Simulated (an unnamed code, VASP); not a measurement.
**InS in two plane-wave programs**

Wanted: the spread between two codes on one cell, functional and k mesh. The structure shown is the end of the unnamed-code relaxation below.

Method: plane waves, with VASP 6.6.1 beside it; PBE, in the unnamed code.

## 1. Set-up

The cell holds 4 atoms: 2 In and 2 S. Its edges and angles: a = 3.923 Å, b = 6.795 Å, c = 33.837 Å, α = 90.0°, β = 90.0°, γ = 30.0°. Vacuum lies along c. The height across the vacuum is the one that the program set for its solve, not the one typed.

## 2. The unnamed code: relaxation, PBE

The unnamed code runs on its default PAW (the set named soft_2) files.

This run makes the geometry at which the two programs are then compared.

input.yaml reads:

```yaml
crystal:
  lattice:
    - [3.86927313, 0.0, 0.0]
    - [5.80390969, 3.35088882, 0.0]
    - [0.0, 0.0, 20.65]
  atoms:
    - { symbol: In, position: [0.0, 0.0, 0.56480998] }
    - { symbol: In, position: [0.0, 0.0, 0.43519002] }
    - { symbol: S, position: [0.0, 0.66666667, 0.6215187] }
    - { symbol: S, position: [0.0, 0.66666667, 0.3784813] }
  periodic: [true, true, false]
kpoints:
  mp_grid: { grid: [13, 13, 1] }
scf:
  occupations: { method: fermi_dirac, width: 0.05 }
hamiltonian:
  xc: pbe
  pseudopotentials: { kind: paw }
output:
  forces: true
  stress: true
relax:
  f_tol: 0.02
  max_steps: 50
  cell: {}
```

Run with:

```bash
$ dft run input.yaml --threads 4 --pin off --max-ram 8192MiB --backend cpu --events-out ev --progress --plain --runs-dir out
```

Numbers of over 12 decimals in the logs are rounded to 6 here.

The program printed:

```text
Warning: crystal.periodic: the lattice vector that does not repeat stood 0.000° off the slab's normal, 20.650 Å along it as the deck builds it. The run solves the slab on a vector along the normal, 33.837 Å long, with every atom where it was (on the deck's vector they left 15.63 Å outside them, and the widest stretch free of ions among them is 2.68 Å). A fractional position that the run reports is one of the run's ce [...]
crystal.periodic: the lattice vector that does not repeat stood 0.000° off the slab's normal, 20.650 Å along it as the deck builds it. The run solves the slab on a vector along the normal, 33.837 Å long, with every atom where it was (on the deck's vector they left 15.63 Å outside them, and the widest stretch free of ions among them is 2.68 Å). A fractional position that the run reports is one of the run's cell, which [...]
Engine: dft, x86_64-unknown-linux-gnu
Pseudopotentials: kind: paw
Pseudopotential: In, paw, valence charge 13, recommended cutoff 420 eV (normal), In.paw
Pseudopotential: S, paw, valence charge 6, recommended cutoff 420 eV (normal), S.paw
Functional definition: PBE
  parameter kappa = 0.804
  parameter beta = 0.066725
  exchange = pbe_x(kappa = kappa, mu = beta*pi^2/3)
  correlation = pbe_c(beta = beta)
Crystal: 4 atoms, lattice volume = 438.720 Å³
Basis set: ecut = 420 eV, 8657 PW (Γ), exchange–correlation on 54×90×480 points (8 copies of the dense FFT grid, shifted against one another)
Bands: 23, of which v1, the nominal top of the filled ones, is band 19 counted from 1 (18 counted from 0)
Symmetry: 12 space group operations
Space group: P-6m2 (ITA 187), of the structure as read, at distance tolerance 7.6e-5 Å
k-points: 21 of 169 (time reversal used)
Non-local potential: In, projectors of the file, l = 0: 2, l = 1: 2, l = 2: 2, l = 3: 2
Non-local potential: S, projectors of the file, l = 0: 2, l = 1: 2, l = 2: 2
PAW form: soft (Blöchl's): semilocal exchange-correlation on the pseudo side does not see the compensation charge
PAW one-centre angular grid: In, 590 points (default); XC on 64 Gauss nodes
PAW one-centre angular grid: S, 110 points (default); XC on 64 Gauss nodes
Initial density: superposition of atomic densities (neutral atoms: chi_scale 0, normalization atom), corrected by the library's trained network
Initial wavefunctions: pseudopotential atomic-orbital guess
Functional: x = pbe(κ = 0.804, μ = 0.219515), c = pbe(β = 0.066725)
SCF iter   1: F=—  HF=-13001.860987 eV  |F-HF|=—  |Δ(HF+E_count)|=         —  Δρ=9.66e-4  dr2=6.36e-3  ethr=1.77e-3  ⟨swp⟩=12.0  Hψ=3569  notcnv=0
[...]
Basis set: ecut = 420 eV, 8945 PW (Γ), exchange–correlation on 54×90×480 points (8 copies of the dense FFT grid, shifted against one another)
iter 1 solved again at ethr=4.36e-6 eV; its pass at ethr=3.10e-3 eV (dr2=1.66e-3 eV) is discarded
SCF iter   1: F=—  HF=-13001.943829 eV  |F-HF|=—  |Δ(HF+E_count)|=         —  Δρ=7.76e-4  dr2=1.68e-3  ethr=4.36e-6  ⟨swp⟩=3.0  Hψ=4167  notcnv=0
preconditioner: auto → Resta (q_TF=auto, 1.806 Å⁻¹)  ε∞=1.7  [insulator: Δε(μ)=1.645 eV  Ē_g=13.266 eV  σ=0.050 eV  W_gap=1.00  n_scr=18 (ndim 8)  ℏωp=10.8 eV  f_vac=0.739  D(μ)=0.00/eV (n_scr^D=0)  ε∞_Penn≈1.7  vacuum switching on, ρ_ref=1.3e-2 e/Å³]
SCF iter   2: F=—  HF=-13001.943595 eV  |F-HF|=—  |Δ(HF+E_count)|=   2.34e-4  Δρ=3.25e-4  dr2=4.58e-4  ethr=4.36e-6  ⟨swp⟩=2.0  Hψ=848  notcnv=0
SCF iter   3: F=—  HF=-13001.943579 eV  |F-HF|=—  |Δ(HF+E_count)|=   1.67e-5  Δρ=1.85e-4  dr2=2.17e-4  ethr=1.21e-6  ⟨swp⟩=3.2  Hψ=765  notcnv=0
SCF iter   4: F=—  HF=-13001.943680 eV  |F-HF|=—  |Δ(HF+E_count)|=   1.01e-4  Δρ=2.87e-5  dr2=3.81e-6  ethr=5.71e-7  ⟨swp⟩=3.0  Hψ=915  notcnv=0
SCF iter   5: F=-13001.943681 eV  HF=-13001.943681 eV  |F-HF|=1.89e-7  |Δ(HF+E_count)|=   1.19e-6  Δρ=9.86e-6  dr2=3.49e-7  ethr=1.05e-9  ⟨swp⟩=5.0  Hψ=2993  notcnv=0
SCF 4 converged in 5 iterations: F = -13001.943681 eV  dr2 = 3.49e-7
relax step   4: F+E_penalty+E_count = -13001.94368089 eV  Δ(F+E_penalty+E_count) = -5.583e-3 eV  max|allowed force component| = 3.221e-2 eV/Å  Δτ_max = 0.0245 Å  P = -0.144 N/m  Ω = 451.606 Å³  energy of the carried Pulay correction = -6.226e-4 eV  fix = [c, alpha, beta]  reactions: c -0.000 N/m  (5 SCF iters, dr2 threshold 4.00e-7 eV, accepted)
[...]
relax step   5: F+E_penalty+E_count = -13001.94381224 eV  Δ(F+E_penalty+E_count) = -1.314e-4 eV  max|allowed force component| = 3.715e-2 eV/Å  Δτ_max = 0.0110 Å  P = +0.026 N/m  Ω = 451.503 Å³  energy of the carried Pulay correction = -6.177e-4 eV  fix = [c, alpha, beta]  reactions: c +0.000 N/m  (6 SCF iters, dr2 threshold 6.48e-8 eV, accepted)
[...]
relax step   6: F+E_penalty+E_count = -13001.94399734 eV  Δ(F+E_penalty+E_count) = -1.851e-4 eV  max|allowed force component| = 2.209e-3 eV/Å  Δτ_max = 0.0045 Å  P = -0.016 N/m  Ω = 451.067 Å³  energy of the carried Pulay correction = -5.969e-4 eV  fix = [c, alpha, beta]  reactions: c -0.000 N/m  (5 SCF iters, dr2 threshold 8.63e-8 eV, accepted)
[...]
relax step   7: F+E_penalty+E_count = -13001.94457086 eV  Δ(F+E_penalty+E_count) = -5.735e-4 eV  max|allowed force component| = 2.052e-3 eV/Å  Δτ_max = 0.0000 Å  P = -0.019 N/m  Ω = 451.067 Å³  fix = [c, alpha, beta]  reactions: c -0.000 N/m  stress off target by 1.86e-2 N/m on what of the cell is left free  SCF on the basis re-selected at this cell (its energy is not comparable with the rows above)  (6 SCF iters)
basis re-selected at this cell: Δ(F+E_penalty+E_count) = -5.735e-4 eV, ΔP = -0.002 N/m vs the last step (what re-selecting the basis moved, of the pressure what is left beyond the Pulay correction that the steps carried, after the strain that the cell walked since its last selection, with what the two solves' SCF thresholds leave and, on support functions, any second-order correction that the steps lacked; it is no measure of the basis error at this ecutwfc). The dense FFT grid was sized anew with the basis: this SCF ran on 27×48×240 points, the steps before it on 27×45×240, so part of this shift can come from that change (see relax.cell in the input reference). [rest of the remark cut]
SCF converged after 6 iterations
Free energy (F): -13001.944571 eV
Harris-Foulkes:  -13001.944571 eV  (|F-HF|=8.99e-10)
Internal energy: -13001.944571 eV  (E = F + TS)
E sigma→0 (E₀):  -13001.944571 eV
Fermi energy:    -5.437617 eV
--- Per-component energies (eV) ---
  E_band       = -595.549020
  E_kinetic    = 696.782273
  E_local      = -63916.911906  (includes V_loc(G=0)·N_el)
  E_nonlocal   = 792.242825
  E_hartree    = 31410.961952
  E_xc         = -622.925937
  E_vxc        = -370.921683  (∫ρ·V_xc dr)
  E_paw        = -9511.776264  (= ΣΔE_a)
  E_vpaw       = -618.664273  (= ΣTr[D̂ρ^β])
  E_aug_tail   = 0.000055  (compensation charges beyond the density's cutoff)
  E_ewald      = 28149.682431
  E_smearing   = -0.000000  (= −TS)
  E_closure    = -0.000000  (closes the sum)
  Σ components = -13001.944571   (vs F -13001.944571, Δ=0.00e0)
--- Forces (eV/Å), atoms counted from 1 ---
  atom   1  In    -0.00000000    -0.00000000    -0.00205162
  atom   2  In    -0.00000000    -0.00000000     0.00205162
  atom   3  S      0.00000000     0.00000000     0.00042008
  atom   4  S      0.00000000     0.00000000    -0.00042008
  max |Σ_I F_I| component: 5.55e-17 eV/Å
--- 2D stress c σ (N/m, compression-positive) ---
       -0.018636      -0.000000       0.000000
       -0.000000      -0.018636       0.000000
        0.000000       0.000000       0.000000
  P = ½ c Tr σ = -0.0186 N/m
--- Relaxed structure (6 steps of the walk, 6 accepted, 1 SCFs on fresh bases) ---
  F+E_penalty+E_count = -13001.94457086 eV   max|allowed force component| = 2.052e-3 eV/Å   (the final SCF, on the basis selected at the relaxed cell)
  cell:  # Å, volume = 451.0671 Å³
    - [3.923345, 2.9270918767361428e-9, 0.0]
    - [5.885017, 3.397716, 0.0]
    - [0.0, 0.0, 33.83744462]
  atoms:
    - { symbol: In, position: [0.0, -3.70074342231036e-17, 0.346913] }
    - { symbol: In, position: [0.0, -3.70074342231036e-17, 0.263358] }
    - { symbol: S, position: [-4.440892098500626e-16, 0.666667, 0.381642] }
    - { symbol: S, position: [-4.440892098500626e-16, 0.666667, 0.228629] }
```

Wall time 23 s (4 threads of Intel Xeon 6975P-C (Granite Rapids), shared host); peak memory 0.84 GiB.

Reading the cycles: dr2 is the Hartree energy of the density residual (eV), the measure of convergence; HF is the Harris–Foulkes estimate of the energy, which meets the free energy F at convergence.

## 3. VASP: single point, PBE

The same cell, functional, mesh and smearing now go to VASP, with its own data sets.

Lines of VASP's logs that name or quote its potential files are left out.

INCAR reads:

```
SYSTEM = InS
PREC = Accurate
ENCUT = 400
EDIFF = 1E-06
NELM = 120
ISMEAR = -1
SIGMA = 0.05
LREAL = .FALSE.
ALGO = Normal
GGA = PE
NBANDS = 25
LORBIT = 11
LWAVE = .FALSE.
LCHARG = .FALSE.
ISIF = 2
LDIPOL = .TRUE.
IDIPOL = 3
DIPOL = 0.5 0.5 0.305
LVHAR = .TRUE.
LASPH = .TRUE.
GGA_COMPAT = .FALSE.
EFERMI = MIDGAP
NELMDL = -8
KPAR = 2
```

POSCAR reads:

```
InS
1.0
    3.9233446227      0.0000000029      0.0000000000
    5.8850169315      3.3977161154      0.0000000000
    0.0000000000      0.0000000000     33.8374446200
In S
2 2
Direct
    0.0000000000      0.0000000000      0.3469128280
    0.0000000000      0.0000000000      0.2633578420
    0.0000000000      0.6666666667      0.3816421123
    0.0000000000      0.6666666667      0.2286285577
```

KPOINTS reads:

```
Automatic mesh
0
Gamma
13 13 1
0 0 0
```

Potentials, in the order of the species: In_d and S (PBE family, release 64).

Run with:

```bash
$ mpirun -np 2 vasp_std
```

The program printed:

```text
[banner, memory and clock lines left out]
running    2 mpi-ranks, on    1 nodes
 distrk:  each k-point on    1 cores,    2 groups
 distr:  one band on    1 cores,    1 groups

 POSCAR found type information on POSCAR InS
 POSCAR found :  2 types and       4 ions
 LDA part: xc-table for (Slater+PW92), standard interpolation
 POSCAR, INCAR and KPOINTS ok, starting setup
 FFT: planning ... GRIDC
 FFT: planning ... GRID_SOFT
 FFT: planning ... GRID
 WAVECAR not read
 entering main loop
       N       E                     dE             d eps       ncg     rms          rms(c)
DAV:   1     0.282304558427E+03    0.28230E+03   -0.13602E+04  1250   0.968E+02
DAV:   2     0.186329560733E+02   -0.26367E+03   -0.26037E+03  1263   0.276E+02
DAV:   3    -0.154723560527E+02   -0.34105E+02   -0.33897E+02  1423   0.120E+02
DAV:   4    -0.162766820189E+02   -0.80433E+00   -0.80283E+00  1355   0.242E+01
DAV:   5    -0.163065273079E+02   -0.29845E-01   -0.29841E-01  1612   0.406E+00
DAV:   6    -0.163075892658E+02   -0.10620E-02   -0.10619E-02  1577   0.618E-01
DAV:   7    -0.163076081631E+02   -0.18897E-04   -0.18897E-04  1660   0.911E-02
DAV:   8    -0.163076089260E+02   -0.76296E-06   -0.76268E-06  1521   0.171E-02    0.883E+00
DAV:   9    -0.154763843794E+02    0.83122E+00   -0.20312E+00  1410   0.214E+01    0.603E+00
DAV:  10    -0.154894676839E+02   -0.13083E-01   -0.82058E-01  1483   0.569E+00    0.164E+00
DAV:  11    -0.154771111571E+02    0.12357E-01   -0.97815E-02  1603   0.341E+00    0.122E+00
DAV:  12    -0.154783239824E+02   -0.12128E-02   -0.12858E-02  1298   0.724E-01    0.318E-01
DAV:  13    -0.154782005249E+02    0.12346E-03   -0.12388E-03  1723   0.284E-01    0.203E-01
DAV:  14    -0.154784176272E+02   -0.21710E-03   -0.37843E-04  1279   0.161E-01    0.403E-02
[...]
DAV:  19    -0.154786550383E+02   -0.81211E-04   -0.72998E-06  1008   0.704E-03    0.903E-03
DAV:  20    -0.154786636589E+02   -0.86205E-05   -0.19637E-07   993   0.283E-03    0.678E-03
DAV:  21    -0.154786772847E+02   -0.13626E-04   -0.65003E-07   903   0.269E-03    0.193E-03
DAV:  22    -0.154786807631E+02   -0.34784E-05   -0.90968E-08   951   0.187E-03    0.104E-03
DAV:  23    -0.154786843761E+02   -0.36130E-05   -0.73927E-08   859   0.117E-03    0.711E-04
DAV:  24    -0.154786870067E+02   -0.26306E-05   -0.42641E-08   824   0.686E-04    0.507E-04
DAV:  25    -0.154786891746E+02   -0.21679E-05   -0.68419E-08   802   0.812E-04    0.545E-04
DAV:  26    -0.154786897587E+02   -0.58410E-06   -0.10697E-08   825   0.690E-04
   1 F= -.15478690E+02 E0= -.15478690E+02  d E =-.778340E-08
```

Hardware: 2 MPI ranks of Intel Xeon at 2.80GHz (Skylake/Cascade Lake), shared host.

Parts of OUTCAR (step 3):

```text
ion  position               nearest neighbor table
   1  0.000  0.000  0.347-   3 2.55   3 2.55   3 2.55   2 2.83
   2  0.000  0.000  0.263-   4 2.55   4 2.55   4 2.55   1 2.83
   3  0.000  0.667  0.382-   1 2.55   1 2.55   1 2.55
   4  0.000  0.667  0.229-   2 2.55   2 2.55   2 2.55

  LATTYP: Found a hexagonal cell.
 ALAT       =     3.9233446227
 C/A-ratio  =     8.6246424604

 Subroutine GETGRP returns: Found 12 space group operations
 (whereof  6 operations were pure point group operations)

The static configuration has the point symmetry C_3v.
 The point group associated with its full space group is D_3h.

 Found     21 irreducible k-points:

   k-points           NKPTS =     21   k-points in BZ     NKDIM =     21   number of bands    NBANDS=     25

   dimension x,y,z NGX =    28 NGY =   48 NGZ =  224
   dimension x,y,z NGXF=    56 NGYF=   96 NGZF=  448

   ENCUT  =  400.0 eV  29.40 Ry    5.42 a.u.   6.40 11.08 55.18*2*pi/ulx,y,z

   NELECT =      38.0000    total number of electrons

 k-points in reciprocal lattice and weights: Automatic mesh
   0.00000000  0.00000000  0.00000000       0.006
   0.07692308 -0.00000000  0.00000000       0.036
   0.15384615  0.00000000  0.00000000       0.036
   0.23076923  0.00000000  0.00000000       0.036
   0.30769231  0.00000000  0.00000000       0.036
   0.38461538 -0.00000000  0.00000000       0.036
   0.46153846  0.00000000  0.00000000       0.036
  -0.00000000  0.07692308  0.00000000       0.036
   0.15384615  0.07692308  0.00000000       0.071
[...]
-0.38461538  0.23076923  0.00000000       0.036
   0.00000000  0.30769231  0.00000000       0.036

 dipolmoment           0.000000      0.000000      0.000001 electrons x Angstroem

 average (electrostatic) potential at core
       1-104.3362       2-104.3362       3 -94.5285       4 -94.5285

 E-fermi :  -3.0091

 k-point     1 :       0.0000    0.0000    0.0000
  band No.  band energies     occupation
    ...
     15      -4.7579      2.00000
     16      -4.7579      2.00000
     17      -4.6977      2.00000
     18      -4.6977      2.00000
     19      -4.0056      2.00000
     20      -2.2669      0.00000
     21      -0.8422      0.00000
     22       1.5240      0.00000
     23       1.5240      0.00000
     24       2.0295      0.00000
    ...

 k-point     2 :       0.0769   -0.0000    0.0000
  band No.  band energies     occupation
    ...
     15      -5.4922      2.00000
     16      -5.3484      2.00000
     17      -4.9674      2.00000
     18      -4.8830      2.00000
     19      -3.9287      2.00000
     20      -1.6124      0.00000
     21      -0.1273      0.00000
     22       0.6770      0.00000
     23       1.6325      0.00000
     24       1.9448      0.00000
    ...

 k-point     3 :       0.1538    0.0000    0.0000
  band No.  band energies     occupation
    ...
     15      -6.3506      2.00000
     16      -5.7128      2.00000
     17      -5.6087      2.00000
     18      -5.4402      2.00000
     19      -3.9841      2.00000
     20      -0.8867      0.00000
     21      -0.2845      0.00000
     22       0.7656      0.00000
     23       1.4756      0.00000
     24       1.5479      0.00000
    ...

  Total       -0.0773323     -0.0773323     -0.0392401      0.0000000      0.0000000      0.0000000
  in kB       -0.2746820     -0.2746820     -0.1393797      0.0000000      0.0000000      0.0000000
  external PRESSURE =      -0.2295812 kB  Pullay stress =       0.0000000 kB

  energy-cutoff  :      400.00
  volume of cell :      451.07
      direct lattice vectors                 reciprocal lattice vectors
     3.923344623  0.000000003  0.000000000     0.254884569 -0.441473022  0.000000000
     5.885016932  3.397716115  0.000000000    -0.000000000  0.294315348  0.000000000
     0.000000000  0.000000000 33.837444620     0.000000000  0.000000000  0.029553059

 POSITION                                       TOTAL-FORCE (eV/Angst)
 -----------------------------------------------------------------------------------
      0.00000      0.00000     11.73864        -0.000000     -0.000000     -0.008583
      0.00000      0.00000      8.91136        -0.000000      0.000000      0.008583
      3.92334      2.26514     12.91379        -0.000000     -0.000000      0.005480
      3.92334      2.26514      7.73621         0.000000      0.000000     -0.005480
 -----------------------------------------------------------------------------------
    total drift:                               -0.000006     -0.000005     -0.000115

  FREE ENERGIE OF THE ION-ELECTRON SYSTEM (eV)
  ---------------------------------------------------
  free  energy   TOTEN  =       -15.4786897587 eV

  energy  without entropy=      -15.4786897509  energy(sigma->0) =      -15.47868975

 vacuum level on the upper side and lower side of the slab         2.410         2.410

 total charge
# of ion       s       p       d       tot
------------------------------------------
    1        0.839   0.652   9.893  11.384
    2        0.839   0.652   9.893  11.384
    3        1.351   2.342   0.000   3.693
    4        1.351   2.342   0.000   3.693
--------------------------------------------------
tot          4.380   5.988  19.787  30.155

[... 3 further parts left out ...]
```

## 4. Comparison

Known differences besides the potentials themselves: the unnamed code cuts the interaction across the vacuum, VASP repeats the sheet with a dipole correction (LDIPOL); the cutoff is 420 eV in the unnamed code and 400 eV in VASP. Total energies have different zeros and are not compared.

Both answers:

```csv
quantity,unnamed code,VASP,difference
gap on the k mesh (eV),1.648,1.657,-0.010
```

The largest component of a force difference here is 7 meV/Å. A gap on the mesh is an upper bound, since the band edges may lie between its points. Where the cell holds vacuum, a pressure given here is an average over it and none of the material.

## 5. Summary of results

```
difference in gap on the k mesh (single point, PBE) : -0.0095 eV
```

**Reading.** The difference in gap on the k mesh is -0.0095 eV (single point, PBE), within the 0.08 eV picked in this series as the mark of a large difference. How closely two codes agree says nothing of how well the functional describes the real material.

[Lines on the potential files, build, host, timing and source positions are cut from VASP's logs without a mark.]

[Logs are printed without paths, hosts, clocks, repeated set-up lines and the standing remarks that a program may print on its own settings, such as how far it seeks lower states.]

[Hosts, paths, dates, database ids (printed as entryN), source tags and the programs' standing remarks are cut or masked in the printed files.]

[VASP runs that did not converge can be left out without a line of their own.]
